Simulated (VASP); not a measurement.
# YS (Fm-3m) in VASP: further runs, part 2 of 2

VASP 6.6.1. Earlier steps stand in the parts before.

### Step 4. Single point, PBEsol (one atom moved)

File INCAR:

```
  ALGO = Normal
  EDIFF = 1E-7
  ENCUT = 520
  GGA = PS
  ISIF = 2
  ISMEAR = 0
  LASPH = T
  LCHARG = T
  LELF = T
  LREAL = F
  LVHAR = T
  LWAVE = F
  NBANDS = 16
  NELM = 100
  PREC = Accurate
  SIGMA = 0.1
```

File KPOINTS:

```
k-points
0
Gamma
  12 12 12
```

File POSCAR:

```
YS
1.0
    0.0000000000      2.7436500000      2.7436500000
    2.7436500000      0.0000000000      2.7436500000
    2.7436500000      2.7436500000      0.0000000000
Y S
1 1
Direct
    0.5683396206      0.4316603794      0.5683396206
    0.0000000000      0.0000000000      0.0000000000
```

Potentials or basis: VASP PAW PBE potentials, release 64 (Y_sv, S).

The run is started by

```bash
$ cat potpaw_PBE.64/Y_sv/POTCAR potpaw_PBE.64/S/POTCAR > POTCAR
$ mpirun -np 1 vasp_std > vasp.out
```

OUTCAR:

```text
EDIFF = 1E-7
   ENCUT = 520
   GGA = PS
   ISIF = 2
   ISMEAR = 0
   LASPH = T
   LREAL = F
   NELM = 100
   PREC = Accurate

 ion  position               nearest neighbor table
   1  0.568  0.432  0.568-   2 2.37   2 2.77   2 2.77   2 2.77   2 2.77   2 3.12
   2  0.000  0.000  0.000-   1 2.37   1 2.77   1 2.77   1 2.77   1 2.77   1 3.12

  LATTYP: Found a face centered cubic cell.
 ALAT       =     5.4873000000

  Lattice vectors:

 A1 = (   0.0000000000,   2.7436500000,   2.7436500000)
 A2 = (   2.7436500000,   0.0000000000,   2.7436500000)
 A3 = (   2.7436500000,   2.7436500000,   0.0000000000)

Analysis of symmetry for initial positions (statically):
=====================================================================
 Subroutine PRICEL returns:
 Original cell was already a primitive cell.

 Routine SETGRP: Setting up the symmetry group for a
 face centered cubic supercell.

 Subroutine GETGRP returns: Found  8 space group operations
 (whereof  8 operations were pure point group operations)
 out of a pool of 48 trial point group operations.

The static configuration has the point symmetry C_4v.

Analysis of symmetry for dynamics (positions and initial velocities):
=====================================================================
 Subroutine PRICEL returns:
 Original cell was already a primitive cell.

 Routine SETGRP: Setting up the symmetry group for a
 face centered cubic supercell.

 Subroutine GETGRP returns: Found  8 space group operations
 (whereof  8 operations were pure point group operations)
 out of a pool of 48 trial point group operations.

The dynamic configuration has the point symmetry C_4v.

 Subroutine INISYM returns: Found  8 space group operations
 (whereof  8 operations are pure point group operations),
 and found     1 'primitive' translations

----------------------------------------------------------------------------------------

                                     Primitive cell

  volume of cell :      41.3063

  direct lattice vectors                    reciprocal lattice vectors
     0.000000000  2.743650000  2.743650000    -0.182238988  0.182238988  0.182238988
     2.743650000  0.000000000  2.743650000     0.182238988 -0.182238988  0.182238988
     2.743650000  2.743650000  0.000000000     0.182238988  0.182238988 -0.182238988

  length of vectors
     3.880107040  3.880107040  3.880107040     0.315647187  0.315647187  0.315647187

  position of ions in fractional coordinates (direct lattice)
     0.568339621  0.431660379  0.568339621
     0.000000000  0.000000000  0.000000000

  ion indices of the primitive-cell ions
   primitive index   ion index
                 1           1
                 2           2

----------------------------------------------------------------------------------------

 KPOINTS: k-points

Automatic generation of k-mesh.
 Grid dimensions read from file:
 generate k-points for:   12   12   12

 Generating k-lattice:

  Cartesian coordinates                     Fractional coordinates (reciprocal lattice)
    -0.015186582  0.015186582  0.015186582     0.083333333  0.000000000  0.000000000
     0.015186582 -0.015186582  0.015186582     0.000000000  0.083333333  0.000000000
     0.015186582  0.015186582 -0.015186582     0.000000000  0.000000000  0.083333333

  Length of vectors
     0.026303932  0.026303932  0.026303932

  Shift w.r.t. Gamma in fractional coordinates (k-lattice)
     0.000000000  0.000000000  0.000000000

 Subroutine IBZKPT returns following result:
 ===========================================

 Found    163 irreducible k-points:

 Following reciprocal coordinates:
            Coordinates               Weight
  0.000000  0.000000  0.000000      1.000000
  0.083333  0.000000  0.000000      8.000000
  0.166667  0.000000  0.000000      8.000000
  0.250000  0.000000  0.000000      8.000000
  0.333333  0.000000  0.000000      8.000000
  0.416667  0.000000  0.000000      8.000000
[... 16 lines left out ...]
  0.083333  0.000000 -0.333333      8.000000
 -0.250000  0.083333  0.000000     16.000000
 [... further k-points ...]
   k-points           NKPTS =    163   k-points in BZ     NKDIM =    163   number of bands    NBANDS=     16
   number of dos      NEDOS =    301   number of ions     NIONS =      2
   total plane-waves  NPLWV =  27000
   dimension x,y,z NGX =    30 NGY =   30 NGZ =   30
   dimension x,y,z NGXF=    60 NGYF=   60 NGZF=   60
   ions per type =               1   1
   NGX,Y,Z   is equivalent  to a cutoff of  12.85, 12.85, 12.85 a.u.
   NGXF,Y,Z  is equivalent  to a cutoff of  25.71, 25.71, 25.71 a.u.
 SYSTEM =  unknown system
   PREC   = accura    normal or accurate (medium, high low for compatibility)
   ISTART =      0    job   : 0-new  1-cont  2-samecut
   ICHARG =      2    charge: 1-file 2-atom 10-const
   ISPIN  =      1    spin polarized calculation?
   LNONCOLLINEAR =      F non collinear calculations
   LSORBIT =      F    spin-orbit coupling
   LASPH  =      T    aspherical Exc in radial PAW
   ENCUT  =  520.0 eV  38.22 Ry    6.18 a.u.   7.21  7.21  7.21*2*pi/ulx,y,z
   NELM   =    100;   NELMIN=  2; NELMDL= -5     # of ELM steps
   EDIFF  = 0.1E-06   stopping-criterion for ELM
   LREAL  =      F    real-space projection
   EDIFFG = 0.1E-05   stopping-criterion for IOM
   NSW    =      0    number of steps for IOM
   IBRION =     -1    ionic relax: 0-MD 1-quasi-New 2-CG
   NFREE  =      0    steps in history (QN), initial steepest desc. (CG)
   ISIF   =      2    stress and relaxation
   ISYM   =      2    0-nonsym 1-usesym 2-fastsym
   POTIM  = 0.5000    time-step for ionic-motion
   TEBEG  =    0.0;   TEEND  =   0.0 temperature during run
   PSTRESS=    0.0 pullay stress
   NELECT =      17.0000    total number of electrons
   NUPDOWN=      -1.0000    fix difference up-down
   EMIN   =  10.00;   EMAX   =-10.00  energy-range for DOS
   EFERMI =   0.00;   METHOD = LEGACY
   ISMEAR =     0;   SIGMA  =   0.10  broadening in eV -4-tet -1-fermi 0-gaus
   EFERMI_NEDOS =   21; number of points for ismear=-14 and -15
   IALGO  =     38    algorithm
   IMIX   =      4    mixing-type and parameters
     AMIX     =   0.40;   BMIX     =  1.00
     AMIX_MAG =   1.60;   BMIX_MAG =  1.00
  volume/ion in A,a.u.               =      20.65       139.37
  Fermi-wavevector in a.u.,A,eV,Ry     =   1.217734  2.301184 20.175754  1.482876
  Thomas-Fermi vector in A             =   2.353044
   LORBIT       =      0    0 simple, 1 ext, 2 COOP (PROOUT), +10 PAW based schemes
   GGA     = PS    functional components
   LHFCALC =     F    Hartree Fock is set to
   AEXX    =    0.0000 exact exchange contribution
   IVDW    =     0    specifies the selected vdW correction
   LEPSILON=     F    determine dielectric tensor
   LRPA    =     F    only Hartree local field effects (RPA)
 non-spin polarized calculation
 Gauss-broadening in eV      SIGMA  =   0.10
  energy-cutoff  :      520.00
  volume of cell :       41.31
 maximum number of plane-waves:      1139
 NGX is ok and might be reduce to    30
   NGX = 15   NGY = 15   NGZ = 15

 number of electron      16.9999999 magnetization

 Free energy of the ion-electron system (eV)
  ---------------------------------------------------
  ext. energy  EPLUGINS =         0.00000000
  ---------------------------------------------------
  free energy    TOTEN  =       -14.88629493 eV

  energy without entropy =      -14.88227725  energy(sigma->0) =      -14.88428609

 E-fermi :   6.6299     XC(G=0): -10.6450

 val. band max:        6.6198721711   @ k =   0.1667   0.0000   0.0000
 cond. band min:       6.6316693765   @ k =   0.3333   0.0833   0.0000
 fundamental gap:      0.0117972053
 Fermi energy:         6.6299365868

 k-point     1 :       0.0000    0.0000    0.0000
  band No.  band energies     occupation
      1     -36.4235      2.00000
      2     -16.5525      2.00000
      3     -16.3762      2.00000
      4     -16.3762      2.00000
      5      -8.3416      2.00000
      6       2.7971      2.00000
[... 8 lines left out ...]
     15      12.9730      0.00000
     16      19.1483      0.00000
[... 419 lines left out ...]
 k-point    24 :      -0.2500    0.0833    0.0000
  band No.  band energies     occupation
      1     -36.4038      2.00000
      2     -16.7730      2.00000
      3     -16.4630      2.00000
      4     -16.4171      2.00000
      5      -7.5902      2.00000
      6       0.6651      2.00000
[... 8 lines left out ...]
     15      14.6757      0.00000
     16      15.1746      0.00000

 [... further k-points ...]
[... 5 lines left out ...]
  --------------------------------------------------------------------------------------
  -------------------------------------------------------------------------------------
  Total       -0.5372917      5.0948458     -0.5372917      0.0000000      0.0000000      0.0000000
  in kB      -20.8403286    197.6175474    -20.8403286      0.0000000      0.0000000      0.0000000
  external PRESSURE =      51.9789634 kB  Pullay stress =       0.0000000 kB

 VOLUME and BASIS-vectors are now :
 -----------------------------------------------------------------------------
  energy-cutoff  :      520.00
  volume of cell :       41.31
      direct lattice vectors                 reciprocal lattice vectors
     0.000000000  2.743650000  2.743650000    -0.182238988  0.182238988  0.182238988
     2.743650000  0.000000000  2.743650000     0.182238988 -0.182238988  0.182238988
     2.743650000  2.743650000  0.000000000     0.182238988  0.182238988 -0.182238988

 POSITION                                       TOTAL-FORCE (eV/Angst)
 -----------------------------------------------------------------------------------
      2.74365      3.11865      2.74365         0.000000     -3.586277      0.000000
      0.00000      0.00000      0.00000         0.000000      3.586277      0.000000
 -----------------------------------------------------------------------------------
    total drift:                                0.000000      0.000091      0.000000

  FREE ENERGIE OF THE ION-ELECTRON SYSTEM (eV)
  ---------------------------------------------------
  free  energy   TOTEN  =       -14.8862949317 eV

  energy  without entropy=      -14.8822772513  energy(sigma->0) =      -14.88428609
```

OSZICAR:

```text
N       E                     dE             d eps       ncg     rms          rms(c)
DAV:   1     0.594707567037E+02    0.59471E+02   -0.77739E+03  5216   0.959E+02
DAV:   2    -0.115603203969E+02   -0.71031E+02   -0.67194E+02  7008   0.216E+02
DAV:   3    -0.155537084721E+02   -0.39934E+01   -0.39635E+01  8248   0.383E+01
DAV:   4    -0.156523911238E+02   -0.98683E-01   -0.98665E-01  6144   0.581E+00
DAV:   5    -0.156544545359E+02   -0.20634E-02   -0.20634E-02  7632   0.715E-01    0.319E+01
DAV:   6    -0.149439765791E+02    0.71048E+00   -0.97264E-01  6472   0.655E+00    0.218E+01
DAV:   7    -0.149013029043E+02    0.42674E-01   -0.44190E-01  7928   0.436E+00    0.544E+00
DAV:   8    -0.148869282764E+02    0.14375E-01   -0.95656E-02  6408   0.204E+00    0.419E-01
DAV:   9    -0.148863071625E+02    0.62111E-03   -0.57462E-03  5872   0.533E-01    0.236E-01
DAV:  10    -0.148862960037E+02    0.11159E-04   -0.28676E-04  7264   0.128E-01    0.121E-01
DAV:  11    -0.148862989507E+02   -0.29471E-05   -0.82457E-05  6656   0.641E-02    0.606E-02
DAV:  12    -0.148862948732E+02    0.40775E-05   -0.12467E-05  6240   0.271E-02    0.179E-02
DAV:  13    -0.148862950080E+02   -0.13478E-06   -0.82864E-07  7008   0.689E-03    0.720E-03
DAV:  14    -0.148862949317E+02    0.76313E-07   -0.81133E-08  4496   0.232E-03
   1 F= -.14886295E+02 E0= -.14884286E+02  d E =-.401768E-02
```

It took 1.8 min on 1 thread of Intel Xeon Platinum 8259CL at 2.50GHz (Skylake/Cascade Lake), shared host; peak memory 0.27 GiB.

What came out:

- Free energy: -14.8863 eV
- Pressure: 5.2 GPa
- Largest force: 3.586 eV/Å
- Band gap on the k mesh: none (metal or under the smearing width)

Forces in eV/Å, atoms in the order of the input:
```
Y    0.000 -3.586  0.000
S    0.000  3.586  0.000
```

Caveat: the PAW data sets were made with another functional, which shifts forces and pressure a little.

### Step 5. Summary

```csv
cell,k mesh,gap on the mesh (eV),pressure (GPa)
as given,6 × 6 × 6,none,-1.6
strained and moved within a subgroup,12 × 12 × 12,none,1.4
one atom moved,12 × 12 × 12,none,5.2
```

Alike in all rows: task single point; level PBEsol; potentials or basis VASP PAW PBE potentials, release 64 (Y_sv, S); no spin polarisation; cutoff (eV) 520; smearing gaussian 0.1 eV.

Caveats: the PAW data sets were made with another functional, which shifts forces and pressure a little.

Total energies depend on the potentials used, so only differences within one code and one set of settings carry meaning.
